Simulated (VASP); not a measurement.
# Ti2Sn (P6_3/mmc) in VASP: single point with PBEsol

Aim: the single point of Ti2Sn with PBEsol.

All numbers are computed with VASP 6.6.1; they aren't measurements. Logs are shortened: lines on timing, memory, paths and dates and some standing lists are left out, and cuts for length are marked.

## (1) The cell of the first run

It takes space group P6_3/mmc (No. 194, hexagonal). The conventional cell has a = 4.653 Å, b = 4.653 Å, c = 5.700 Å, α = 90.00°, β = 90.00°, γ = 120.00°. Sn (site symmetry -6m2) has 11 Ti at 2.69 to 3.04 Å within 3.5 Å. Ti (site symmetry -3m) has 8 Ti at 2.85 to 3.04 Å and 6 Sn at 3.04 Å within 3.8 Å. Ti (site symmetry -6m2) has 5 Sn at 2.69 to 2.85 Å and 6 Ti at 3.04 Å within 3.5 Å.

## (2) Single point, PBEsol

INCAR reads:

```
PREC = Accurate ; ENCUT = 500
EDIFF = 1E-6 ; ISMEAR = -1
SIGMA = 0.02 ; LREAL = F
LASPH = T ; NELM = 120
ALGO = Normal ; ISIF = 2
LWAVE = F ; LCHARG = F
GGA = PS ; NBANDS = 47
GGA_COMPAT = F
```

KPOINTS reads:

```
Automatic mesh
0
Gamma
  6 6 4
```

POSCAR reads:

```
Ti2Sn
1.0
    4.6530000000      0.0000000000      0.0000000000
   -2.3265000000      4.0296162038      0.0000000000
    0.0000000000      0.0000000000      5.7000000000
Sn Ti
2 4
Direct
    0.6666666667      0.3333333333      0.7500000000
    0.3333333333      0.6666666667      0.2500000000
    0.0000000000      0.0000000000      0.5000000000
    0.0000000000      0.0000000000      0.0000000000
    0.6666666667      0.3333333333      0.2500000000
    0.3333333333      0.6666666667      0.7500000000
```

Potentials or basis: VASP PAW PBE potentials, release 64 (Sn_d, Ti_sv).

Started as:

```console
$ cat potpaw_PBE.64/Sn_d/POTCAR potpaw_PBE.64/Ti_sv/POTCAR > POTCAR
$ mpirun -np 1 vasp_std > vasp.out
```

OUTCAR:

```text
PREC = Accurate
   ENCUT = 500
   EDIFF = 1E-6
   ISMEAR = -1
   LREAL = F
   LASPH = T
   NELM = 120
   ISIF = 2
   GGA = PS

 ion  position               nearest neighbor table
   1  0.667  0.333  0.750-   6 2.69   6 2.69   6 2.69   5 2.85   5 2.85   3 3.04   4 3.04   3 3.04
                             4 3.04   3 3.04   4 3.04
   2  0.333  0.667  0.250-   5 2.69   5 2.69   5 2.69   6 2.85   6 2.85   3 3.04   4 3.04   4 3.04
                             3 3.04   4 3.04   3 3.04
   3  0.000  0.000  0.500-   4 2.85   4 2.85   1 3.04   2 3.04   2 3.04   1 3.04   1 3.04   2 3.04

   4  0.000  0.000  0.000-   3 2.85   3 2.85   1 3.04   2 3.04   2 3.04   1 3.04   1 3.04   2 3.04

   5  0.667  0.333  0.250-   2 2.69   2 2.69   2 2.69   1 2.85   1 2.85
   6  0.333  0.667  0.750-   1 2.69   1 2.69   1 2.69   2 2.85   2 2.85

  LATTYP: Found a hexagonal cell.
 ALAT       =     4.6530000000
 C/A-ratio  =     1.2250161186

  Lattice vectors:

 A1 = (   4.6530000000,   0.0000000000,   0.0000000000)
 A2 = (  -2.3265000000,   4.0296162038,   0.0000000000)
 A3 = (   0.0000000000,   0.0000000000,   5.7000000000)

Analysis of symmetry for initial positions (statically):
=====================================================================
 Subroutine PRICEL returns:
 Original cell was already a primitive cell.

 Routine SETGRP: Setting up the symmetry group for a
 hexagonal supercell.

 Subroutine GETGRP returns: Found 24 space group operations
 (whereof 12 operations were pure point group operations)
 out of a pool of 24 trial point group operations.

The static configuration has the point symmetry D_3d.
 The point group associated with its full space group is D_6h.

Analysis of symmetry for dynamics (positions and initial velocities):
=====================================================================
 Subroutine PRICEL returns:
 Original cell was already a primitive cell.

 Routine SETGRP: Setting up the symmetry group for a
 hexagonal supercell.

 Subroutine GETGRP returns: Found 24 space group operations
 (whereof 12 operations were pure point group operations)
 out of a pool of 24 trial point group operations.

The dynamic configuration has the point symmetry D_3d.
 The point group associated with its full space group is D_6h.

 Subroutine INISYM returns: Found 24 space group operations
 (whereof 12 operations are pure point group operations),
 and found     1 'primitive' translations

----------------------------------------------------------------------------------------

                                     Primitive cell

  volume of cell :     106.8739

  direct lattice vectors                    reciprocal lattice vectors
     4.653000000  0.000000000  0.000000000     0.214915109  0.124081296  0.000000000
    -2.326500000  4.029616204  0.000000000     0.000000000  0.248162592  0.000000000
     0.000000000  0.000000000  5.700000000     0.000000000  0.000000000  0.175438596

  length of vectors
     4.653000000  4.653000000  5.700000000     0.248162592  0.248162592  0.175438596

  position of ions in fractional coordinates (direct lattice)
     0.666666667  0.333333333  0.750000000
     0.333333333  0.666666667  0.250000000
     0.000000000  0.000000000  0.500000000
     0.000000000  0.000000000  0.000000000
     0.666666667  0.333333333  0.250000000
     0.333333333  0.666666667  0.750000000

  ion indices of the primitive-cell ions
   primitive index   ion index
                 1           1
                 2           2
                 3           3
                 4           4
                 5           5
                 6           6

----------------------------------------------------------------------------------------

 KPOINTS: Automatic mesh

Automatic generation of k-mesh.
 Grid dimensions read from file:
 generate k-points for:    6    6    4

 Generating k-lattice:

  Cartesian coordinates                     Fractional coordinates (reciprocal lattice)
     0.035819185  0.020680216  0.000000000     0.166666667  0.000000000  0.000000000
     0.000000000  0.041360432  0.000000000     0.000000000  0.166666667  0.000000000
     0.000000000  0.000000000  0.043859649     0.000000000  0.000000000  0.250000000

  Length of vectors
     0.041360432  0.041360432  0.043859649

  Shift w.r.t. Gamma in fractional coordinates (k-lattice)
     0.000000000  0.000000000  0.000000000

 Subroutine IBZKPT returns following result:
 ===========================================

 Found     21 irreducible k-points:

 Following reciprocal coordinates:
            Coordinates               Weight
  0.000000  0.000000  0.000000      1.000000
  0.166667 -0.000000  0.000000      6.000000
  0.333333 -0.000000  0.000000      6.000000
  0.500000 -0.000000  0.000000      3.000000
  0.166667  0.166667  0.000000      6.000000
  0.333333  0.166667  0.000000     12.000000
[... 13 lines left out ...]
  0.333333  0.166667  0.500000     12.000000
  0.333333  0.333333  0.500000      2.000000
   k-points           NKPTS =     21   k-points in BZ     NKDIM =     21   number of bands    NBANDS=     47
   number of dos      NEDOS =    301   number of ions     NIONS =      6
   total plane-waves  NPLWV =  54432
   dimension x,y,z NGX =    36 NGY =   36 NGZ =   42
   dimension x,y,z NGXF=    72 NGYF=   72 NGZF=   84
   ions per type =               2   4
   NGX,Y,Z   is equivalent  to a cutoff of  12.86, 12.86, 12.25 a.u.
   NGXF,Y,Z  is equivalent  to a cutoff of  25.72, 25.72, 24.50 a.u.
 SYSTEM =  unknown system
   PREC   = accura    normal or accurate (medium, high low for compatibility)
   ISTART =      0    job   : 0-new  1-cont  2-samecut
   ICHARG =      2    charge: 1-file 2-atom 10-const
   ISPIN  =      1    spin polarized calculation?
   LNONCOLLINEAR =      F non collinear calculations
   LSORBIT =      F    spin-orbit coupling
   LASPH  =      T    aspherical Exc in radial PAW
   ENCUT  =  500.0 eV  36.75 Ry    6.06 a.u.   8.48  8.48 10.39*2*pi/ulx,y,z
   NELM   =    120;   NELMIN=  2; NELMDL= -5     # of ELM steps
   EDIFF  = 0.1E-05   stopping-criterion for ELM
   LREAL  =      F    real-space projection
   EDIFFG = 0.1E-04   stopping-criterion for IOM
   NSW    =      0    number of steps for IOM
   IBRION =     -1    ionic relax: 0-MD 1-quasi-New 2-CG
   NFREE  =      0    steps in history (QN), initial steepest desc. (CG)
   ISIF   =      2    stress and relaxation
   ISYM   =      2    0-nonsym 1-usesym 2-fastsym
   POTIM  = 0.5000    time-step for ionic-motion
   TEBEG  =    0.0;   TEEND  =   0.0 temperature during run
   PSTRESS=    0.0 pullay stress
   NELECT =      76.0000    total number of electrons
   NUPDOWN=      -1.0000    fix difference up-down
   EMIN   =  10.00;   EMAX   =-10.00  energy-range for DOS
   EFERMI =   0.00;   METHOD = LEGACY
   ISMEAR =    -1;   SIGMA  =   0.02  broadening in eV -4-tet -1-fermi 0-gaus
   EFERMI_NEDOS =   21; number of points for ismear=-14 and -15
   IALGO  =     38    algorithm
   IMIX   =      4    mixing-type and parameters
     AMIX     =   0.40;   BMIX     =  1.00
     AMIX_MAG =   1.60;   BMIX_MAG =  1.00
  volume/ion in A,a.u.               =      17.81       120.20
  Fermi-wavevector in a.u.,A,eV,Ry     =   1.461242  2.761347 29.051545  2.135228
  Thomas-Fermi vector in A             =   2.577597
   LORBIT       =      0    0 simple, 1 ext, 2 COOP (PROOUT), +10 PAW based schemes
   GGA     = PS    functional components
   LHFCALC =     F    Hartree Fock is set to
   AEXX    =    0.0000 exact exchange contribution
   IVDW    =     0    specifies the selected vdW correction
   LEPSILON=     F    determine dielectric tensor
   LRPA    =     F    only Hartree local field effects (RPA)
 non-spin polarized calculation
  energy-cutoff  :      500.00
  volume of cell :      106.87
 maximum number of plane-waves:      2739
 NGX is ok and might be reduce to    36
   NGX = 17   NGY = 17   NGZ = 21

 number of electron      76.0000024 magnetization

 Free energy of the ion-electron system (eV)
  ---------------------------------------------------
  ext. energy  EPLUGINS =         0.00000000
  ---------------------------------------------------
  free energy    TOTEN  =       -44.17402725 eV

  energy without entropy =      -44.17081275  energy(sigma->0) =      -44.17242000

 E-fermi :   9.9291     XC(G=0): -11.8871

 val. band max:        9.8869031848   @ k =   0.5000  -0.0000   0.2500
 cond. band min:       9.9602570261   @ k =   0.5000  -0.0000   0.2500
 fundamental gap:      0.0733538413
 Fermi energy:         9.9291150200

 k-point     1 :       0.0000    0.0000    0.0000
  band No.  band energies     occupation
      1     -46.7601      2.00000
      2     -46.7467      2.00000
      3     -46.6206      2.00000
      4     -46.5795      2.00000
      5     -23.2944      2.00000
      6     -23.2694      2.00000
[... 39 lines left out ...]
     46      11.9538      0.00000
     47      12.3183      0.00000

 k-point     2 :       0.1667   -0.0000    0.0000
  band No.  band energies     occupation
      1     -46.7577      2.00000
      2     -46.7468      2.00000
      3     -46.6228      2.00000
      4     -46.5794      2.00000
      5     -23.3021      2.00000
      6     -23.2705      2.00000
[... 39 lines left out ...]
     46      11.9132      0.00000
     47      12.6398      0.00000

 k-point     3 :       0.3333   -0.0000    0.0000
  band No.  band energies     occupation
      1     -46.7524      2.00000
      2     -46.7472      2.00000
      3     -46.6276      2.00000
      4     -46.5794      2.00000
      5     -23.3156      2.00000
      6     -23.2735      2.00000
[... 39 lines left out ...]
     46      11.7823      0.00000
     47      11.9818      0.00000

 k-point     4 :       0.5000   -0.0000    0.0000
  band No.  band energies     occupation
      1     -46.7487      2.00000
      2     -46.7483      2.00000
      3     -46.6301      2.00000
      4     -46.5793      2.00000
      5     -23.3217      2.00000
      6     -23.2752      2.00000
[... 789 lines left out ...]
     46      11.7096      0.00000
     47      11.7921      0.00000

 k-point    20 :       0.3333    0.1667    0.5000
  band No.  band energies     occupation
      1     -46.7483      2.00000
      2     -46.7483      2.00000
      3     -46.6049      2.00000
      4     -46.6049      2.00000
      5     -23.3103      2.00000
      6     -23.3103      2.00000
[... 39 lines left out ...]
     46      11.5062      0.00000
     47      11.7721      0.00000

 k-point    21 :       0.3333    0.3333    0.5000
  band No.  band energies     occupation
      1     -46.7478      2.00000
      2     -46.7478      2.00000
      3     -46.6055      2.00000
      4     -46.6055      2.00000
      5     -23.3164      2.00000
      6     -23.3164      2.00000
[... 39 lines left out ...]
     46      11.5446      0.00000
     47      11.9573      0.00000

------------------------ aborting loop because EDIFF is reached ----------------------------------------

  FORCE on cell =-STRESS in cart. coord.  units (eV):
  Direction    XX          YY          ZZ          XY          YZ          ZX
  --------------------------------------------------------------------------------------
  -------------------------------------------------------------------------------------
  Total        1.1440912      1.1440912     -3.3299361      0.0000000      0.0000000      0.0000000
  in kB       17.1514025     17.1514025    -49.9200365      0.0000000      0.0000000      0.0000000
  external PRESSURE =      -5.2057438 kB  Pullay stress =       0.0000000 kB

 VOLUME and BASIS-vectors are now :
 -----------------------------------------------------------------------------
  energy-cutoff  :      500.00
  volume of cell :      106.87
      direct lattice vectors                 reciprocal lattice vectors
     4.653000000  0.000000000  0.000000000     0.214915109  0.124081296  0.000000000
    -2.326500000  4.029616204  0.000000000     0.000000000  0.248162592  0.000000000
     0.000000000  0.000000000  5.700000000     0.000000000  0.000000000  0.175438596

 POSITION                                       TOTAL-FORCE (eV/Angst)
 -----------------------------------------------------------------------------------
      2.32650      1.34321      4.27500         0.000000     -0.000000      0.000000
     -0.00000      2.68641      1.42500         0.000000      0.000000      0.000000
      0.00000      0.00000      2.85000         0.000000      0.000000      0.000000
      0.00000      0.00000      0.00000         0.000000      0.000000      0.000000
      2.32650      1.34321      1.42500        -0.000000      0.000000      0.000000
     -0.00000      2.68641      4.27500         0.000000      0.000000      0.000000
 -----------------------------------------------------------------------------------
    total drift:                               -0.000000     -0.000000     -0.000000

  FREE ENERGIE OF THE ION-ELECTRON SYSTEM (eV)
  ---------------------------------------------------
  free  energy   TOTEN  =       -44.1740272506 eV

  energy  without entropy=      -44.1708127528  energy(sigma->0) =      -44.17242000
```

Wall time 97 s (1 thread of Intel Xeon (Emerald Rapids), shared host); peak memory 0.26 GiB.

Results:

```yaml
Free_energy: -44.1740 eV
Pressure: -0.5 GPa
```

Stress tensor (GPa, compression positive):
```
 1.72  0.00  0.00
 0.00  1.72  0.00
 0.00  0.00 -4.99
```

Caveat: the stress differs along the axes, from -5 to 2 GPa; the PAW data sets were made with another functional, which shifts forces and pressure a little; spin-orbit coupling is left out, which moves the levels of the heavy elements.
